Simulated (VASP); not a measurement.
# Be5Au (F-43m) in VASP: further runs

The runs below take Be5Au through single point, with r2SCAN.

All numbers are computed with VASP 6.6.1; they aren't measurements. Logs are shortened: lines on timing, memory, paths and dates and some standing lists are left out, and cuts for length are marked.

**1. The cell of the first run**

It takes space group F-43m (No. 216, cubic). The conventional cell has a = 5.875 Å, b = 5.875 Å, c = 5.875 Å, α = 90.00°, β = 90.00°, γ = 90.00°. Within 2.7 Å of Be (site symmetry 3m) lie 9 Be at 2.07 to 2.43 Å and 3 Au at 2.44 Å. Be (site symmetry -43m) has 12 Be at 2.43 Å and 4 Au at 2.54 Å within 3.2 Å. Within 3.2 Å of Au (site symmetry -43m) lie 16 Be at 2.44 to 2.54 Å.

**2. Single point, r2SCAN**

POSCAR

```
Be5Au
1.0
    0.0000000000      2.9376417165      2.9376417165
    2.9376417165      0.0000000000      2.9376417165
    2.9376417165      2.9376417165      0.0000000000
Be Au
5 1
Direct
    0.3754680879      0.8735957363      0.3754680879
    0.3754680879      0.3754680879      0.8735957363
    0.3754680879      0.3754680879      0.3754680879
    0.8735957363      0.3754680879      0.3754680879
    0.7500000000      0.7500000000      0.7500000000
    0.0000000000      0.0000000000      0.0000000000
```

INCAR.step1

```
  ALGO = Normal
  EDIFF = 1E-4
  ENCUT = 520
  GGA = PE
  ISMEAR = 0
  LASPH = T
  LCHARG = F
  LREAL = F
  LWAVE = T
  NBANDS = 20
  NELM = 60
  PREC = Accurate
  SIGMA = 0.1
```

INCAR.step2

```
  ALGO = Normal
  EDIFF = 1E-7
  ENCUT = 520
  ISIF = 2
  ISMEAR = 0
  ISTART = 1
  LASPH = T
  LCHARG = T
  LELF = T
  LMIXTAU = T
  LREAL = F
  LVHAR = T
  LWAVE = F
  METAGGA = R2SCAN
  NBANDS = 20
  NELM = 60
  PREC = Accurate
  SIGMA = 0.1
```

KPOINTS

```
k-points
0
Gamma
  10 10 10
```

Potentials or basis: VASP PAW PBE potentials, release 64 (Be, Au).

Launch:

```bash
$ cat potpaw_PBE.64/Be/POTCAR potpaw_PBE.64/Au/POTCAR > POTCAR
$ cp INCAR.step1 INCAR
$ mpirun -np 1 vasp_std > vasp.out
$ cp INCAR.step2 INCAR
$ mpirun -np 1 vasp_std > vasp.out
```

OUTCAR:

```text
EDIFF = 1E-7
   ENCUT = 520
   ISIF = 2
   ISMEAR = 0
   ISTART = 1
   LASPH = T
   LREAL = F
   METAGGA = R2SCAN
   NELM = 60
   PREC = Accurate

 ion  position               nearest neighbor table
   1  0.375  0.874  0.375-   2 2.07   3 2.07   4 2.07   2 2.09   3 2.09   4 2.09   6 2.44   6 2.44
                             6 2.44
   2  0.375  0.375  0.874-   1 2.07   3 2.07   4 2.07   3 2.09   1 2.09   4 2.09   6 2.44   6 2.44
                             6 2.44
   3  0.375  0.375  0.375-   1 2.07   2 2.07   4 2.07   2 2.09   1 2.09   4 2.09   6 2.44   6 2.44
                             6 2.44
   4  0.874  0.375  0.375-   1 2.07   2 2.07   3 2.07   3 2.09   2 2.09   1 2.09   6 2.44   6 2.44
                             6 2.44
   5  0.750  0.750  0.750-   6 2.54   6 2.54   6 2.54   6 2.54
   6  0.000  0.000  0.000-   1 2.44   4 2.44   2 2.44   4 2.44   1 2.44   2 2.44   3 2.44   3 2.44
                             3 2.44   1 2.44   2 2.44   4 2.44   5 2.54   5 2.54   5 2.54   5 2.54

  LATTYP: Found a face centered cubic cell.
 ALAT       =     5.8752834330

  Lattice vectors:

 A1 = (   0.0000000000,   2.9376417165,   2.9376417165)
 A2 = (   2.9376417165,   0.0000000000,   2.9376417165)
 A3 = (   2.9376417165,   2.9376417165,   0.0000000000)

Analysis of symmetry for initial positions (statically):
=====================================================================
 Subroutine PRICEL returns:
 Original cell was already a primitive cell.

 Routine SETGRP: Setting up the symmetry group for a
 face centered cubic supercell.

 Subroutine GETGRP returns: Found 24 space group operations
 (whereof 24 operations were pure point group operations)
 out of a pool of 48 trial point group operations.

The static configuration has the point symmetry T_d .

Analysis of symmetry for dynamics (positions and initial velocities):
=====================================================================
 Subroutine PRICEL returns:
 Original cell was already a primitive cell.

 Routine SETGRP: Setting up the symmetry group for a
 face centered cubic supercell.

 Subroutine GETGRP returns: Found 24 space group operations
 (whereof 24 operations were pure point group operations)
 out of a pool of 48 trial point group operations.

The dynamic configuration has the point symmetry T_d .

 Subroutine INISYM returns: Found 24 space group operations
 (whereof 24 operations are pure point group operations),
 and found     1 'primitive' translations

----------------------------------------------------------------------------------------

                                     Primitive cell

  volume of cell :      50.7022

  direct lattice vectors                    reciprocal lattice vectors
     0.000000000  2.937641716  2.937641716    -0.170204555  0.170204555  0.170204555
     2.937641716  0.000000000  2.937641716     0.170204555 -0.170204555  0.170204555
     2.937641716  2.937641716  0.000000000     0.170204555  0.170204555 -0.170204555

  length of vectors
     4.154452757  4.154452757  4.154452757     0.294802936  0.294802936  0.294802936

  position of ions in fractional coordinates (direct lattice)
     0.375468088  0.873595736  0.375468088
     0.375468088  0.375468088  0.873595736
     0.375468088  0.375468088  0.375468088
     0.873595736  0.375468088  0.375468088
     0.750000000  0.750000000  0.750000000
     0.000000000  0.000000000  0.000000000

  ion indices of the primitive-cell ions
   primitive index   ion index
                 1           1
                 2           2
                 3           3
                 4           4
                 5           5
                 6           6

----------------------------------------------------------------------------------------

 KPOINTS: k-points

Automatic generation of k-mesh.
 Grid dimensions read from file:
 generate k-points for:   10   10   10

 Generating k-lattice:

  Cartesian coordinates                     Fractional coordinates (reciprocal lattice)
    -0.017020455  0.017020455  0.017020455     0.100000000  0.000000000  0.000000000
     0.017020455 -0.017020455  0.017020455     0.000000000  0.100000000  0.000000000
     0.017020455  0.017020455 -0.017020455     0.000000000  0.000000000  0.100000000

  Length of vectors
     0.029480294  0.029480294  0.029480294

  Shift w.r.t. Gamma in fractional coordinates (k-lattice)
     0.000000000  0.000000000  0.000000000

 Subroutine IBZKPT returns following result:
 ===========================================

 Found     47 irreducible k-points:

 Following reciprocal coordinates:
            Coordinates               Weight
  0.000000  0.000000  0.000000      1.000000
  0.100000  0.000000  0.000000      8.000000
  0.200000  0.000000  0.000000      8.000000
  0.300000  0.000000  0.000000      8.000000
  0.400000  0.000000  0.000000      8.000000
  0.500000  0.000000  0.000000      4.000000
[... 16 lines left out ...]
  0.300000  0.300000  0.000000      6.000000
  0.400000  0.300000  0.000000     24.000000
 [... further k-points ...]
   k-points           NKPTS =     47   k-points in BZ     NKDIM =     47   number of bands    NBANDS=     20
   number of dos      NEDOS =    301   number of ions     NIONS =      6
   total plane-waves  NPLWV =  32768
   dimension x,y,z NGX =    32 NGY =   32 NGZ =   32
   dimension x,y,z NGXF=    64 NGYF=   64 NGZF=   64
   ions per type =               5   1
   NGX,Y,Z   is equivalent  to a cutoff of  12.81, 12.81, 12.81 a.u.
   NGXF,Y,Z  is equivalent  to a cutoff of  25.61, 25.61, 25.61 a.u.
 SYSTEM =  unknown system
   PREC   = accura    normal or accurate (medium, high low for compatibility)
   ISTART =      1    job   : 0-new  1-cont  2-samecut
   ICHARG =      0    charge: 1-file 2-atom 10-const
   ISPIN  =      1    spin polarized calculation?
   LNONCOLLINEAR =      F non collinear calculations
   LSORBIT =      F    spin-orbit coupling
   LASPH  =      T    aspherical Exc in radial PAW
   ENCUT  =  520.0 eV  38.22 Ry    6.18 a.u.   7.72  7.72  7.72*2*pi/ulx,y,z
   NELM   =     60;   NELMIN=  2; NELMDL=  0     # of ELM steps
   EDIFF  = 0.1E-06   stopping-criterion for ELM
   LREAL  =      F    real-space projection
   EDIFFG = 0.1E-05   stopping-criterion for IOM
   NSW    =      0    number of steps for IOM
   IBRION =     -1    ionic relax: 0-MD 1-quasi-New 2-CG
   NFREE  =      0    steps in history (QN), initial steepest desc. (CG)
   ISIF   =      2    stress and relaxation
   ISYM   =      2    0-nonsym 1-usesym 2-fastsym
   POTIM  = 0.5000    time-step for ionic-motion
   TEBEG  =    0.0;   TEEND  =   0.0 temperature during run
   PSTRESS=    0.0 pullay stress
   NELECT =      21.0000    total number of electrons
   NUPDOWN=      -1.0000    fix difference up-down
   EMIN   =  10.00;   EMAX   =-10.00  energy-range for DOS
   EFERMI =   0.00;   METHOD = LEGACY
   ISMEAR =     0;   SIGMA  =   0.10  broadening in eV -4-tet -1-fermi 0-gaus
   EFERMI_NEDOS =   21; number of points for ismear=-14 and -15
   IALGO  =     38    algorithm
   IMIX   =      4    mixing-type and parameters
     AMIX     =   0.40;   BMIX     =  1.00
     AMIX_MAG =   1.60;   BMIX_MAG =  1.00
  volume/ion in A,a.u.               =       8.45        57.03
  Fermi-wavevector in a.u.,A,eV,Ry     =   1.220316  2.306064 20.261416  1.489172
  Thomas-Fermi vector in A             =   2.355538
   LORBIT       =      0    0 simple, 1 ext, 2 COOP (PROOUT), +10 PAW based schemes
   METAGGA = R2SCAN    functional components
   LHFCALC =     F    Hartree Fock is set to
   AEXX    =    0.0000 exact exchange contribution
   IVDW    =     0    specifies the selected vdW correction
   LEPSILON=     F    determine dielectric tensor
   LRPA    =     F    only Hartree local field effects (RPA)
 non-spin polarized calculation
 Gauss-broadening in eV      SIGMA  =   0.10
  energy-cutoff  :      520.00
  volume of cell :       50.70
 maximum number of plane-waves:      1387
   NGX = 15   NGY = 15   NGZ = 15

 number of electron      20.9999999 magnetization

 Free energy of the ion-electron system (eV)
  ---------------------------------------------------
  ext. energy  EPLUGINS =         0.00000000
  ---------------------------------------------------
  free energy    TOTEN  =       -72.50357266 eV

  energy without entropy =      -72.49735138  energy(sigma->0) =      -72.50046202

 E-fermi :  10.0501     XC(G=0): -12.6154

 val. band max:        9.8606515801   @ k =   0.4000   0.2000   0.1000
 cond. band min:      10.0702874871   @ k =   0.3000   0.1000   0.0000
 fundamental gap:      0.2096359070
 Fermi energy:        10.0500682155

 k-point     1 :       0.0000    0.0000    0.0000
  band No.  band energies     occupation
      1      -3.5271      2.00000
      2       1.3563      2.00000
      3       1.3563      2.00000
      4       1.3563      2.00000
      5       1.9510      2.00000
      6       1.9510      2.00000
[... 12 lines left out ...]
     19      15.5185      0.00000
     20      17.7219      0.00000

 k-point     2 :       0.1000    0.0000    0.0000
  band No.  band energies     occupation
      1      -3.4053      2.00000
      2       1.2906      2.00000
      3       1.3895      2.00000
      4       1.3895      2.00000
      5       1.9618      2.00000
      6       1.9618      2.00000
[... 12 lines left out ...]
     19      16.1451      0.00000
     20      18.3684      0.00000
[... 465 lines left out ...]
      3       1.2495      2.00000
      4       2.0189      2.00000
      5       2.0189      2.00000
      6       2.2915      2.00000
[... 12 lines left out ...]
     19      18.7327      0.00000
     20      20.2840      0.00000

 k-point    24 :       0.4000    0.3000    0.0000
  band No.  band energies     occupation
      1      -1.5892      2.00000
      2       0.6912      2.00000
      3       1.0403      2.00000
      4       2.0880      2.00000
      5       2.3075      2.00000
      6       2.4761      2.00000
[... 12 lines left out ...]
     19      19.2082      0.00000
     20      19.5442      0.00000

 [... further k-points ...]

------------------------ aborting loop because EDIFF is reached ----------------------------------------

  FORCE on cell =-STRESS in cart. coord.  units (eV):
  Direction    XX          YY          ZZ          XY          YZ          ZX
  --------------------------------------------------------------------------------------
  -------------------------------------------------------------------------------------
  Total        6.4053086      6.4053086      6.4053086      0.0000000      0.0000000      0.0000000
  in kB      202.4063658    202.4063658    202.4063658      0.0000000      0.0000000      0.0000000
  external PRESSURE =     202.4063658 kB  Pullay stress =       0.0000000 kB

 VOLUME and BASIS-vectors are now :
 -----------------------------------------------------------------------------
  energy-cutoff  :      520.00
  volume of cell :       50.70
      direct lattice vectors                 reciprocal lattice vectors
     0.000000000  2.937641716  2.937641716    -0.170204555  0.170204555  0.170204555
     2.937641716  0.000000000  2.937641716     0.170204555 -0.170204555  0.170204555
     2.937641716  2.937641716  0.000000000     0.170204555  0.170204555 -0.170204555

 POSITION                                       TOTAL-FORCE (eV/Angst)
 -----------------------------------------------------------------------------------
      3.66930      2.20598      3.66930        -0.003661      0.003661     -0.003661
      3.66930      3.66930      2.20598        -0.003661     -0.003661      0.003661
      2.20598      2.20598      2.20598         0.003661      0.003661      0.003661
      2.20598      3.66930      3.66930         0.003661     -0.003661     -0.003661
      4.40646      4.40646      4.40646         0.000000      0.000000      0.000000
      0.00000      0.00000      0.00000         0.000000      0.000000      0.000000
 -----------------------------------------------------------------------------------
    total drift:                                0.000000      0.000000     -0.000000

  FREE ENERGIE OF THE ION-ELECTRON SYSTEM (eV)
  ---------------------------------------------------
  free  energy   TOTEN  =       -72.5035726571 eV

  energy  without entropy=      -72.4973513773  energy(sigma->0) =      -72.50046202
```

Run time: 67 s. Hardware: 1 thread of Intel Xeon 6975P-C (Granite Rapids), shared host; peak memory 0.2 GiB.

What came out:

```
Free energy            : -72.5036 eV
Pressure               : 20.2 GPa
Largest force          : 0.006 eV/Å
Band gap on the k mesh : zero (an odd number of electrons rules out a gap without spin polarisation)
```

Forces in eV/Å, atoms in the order of the input:
```
Be  -0.004  0.004 -0.004
Be  -0.004 -0.004  0.004
Be   0.004  0.004  0.004
Be   0.004 -0.004 -0.004
Be   0.000  0.000  0.000
Au   0.000  0.000  0.000
```

Caveat: the cell stands under pressure; the PAW data sets were made with another functional, which shifts forces and pressure a little; spin-orbit coupling is left out, which moves the levels of the heavy elements.

(Part 1 of 3 ends here.)
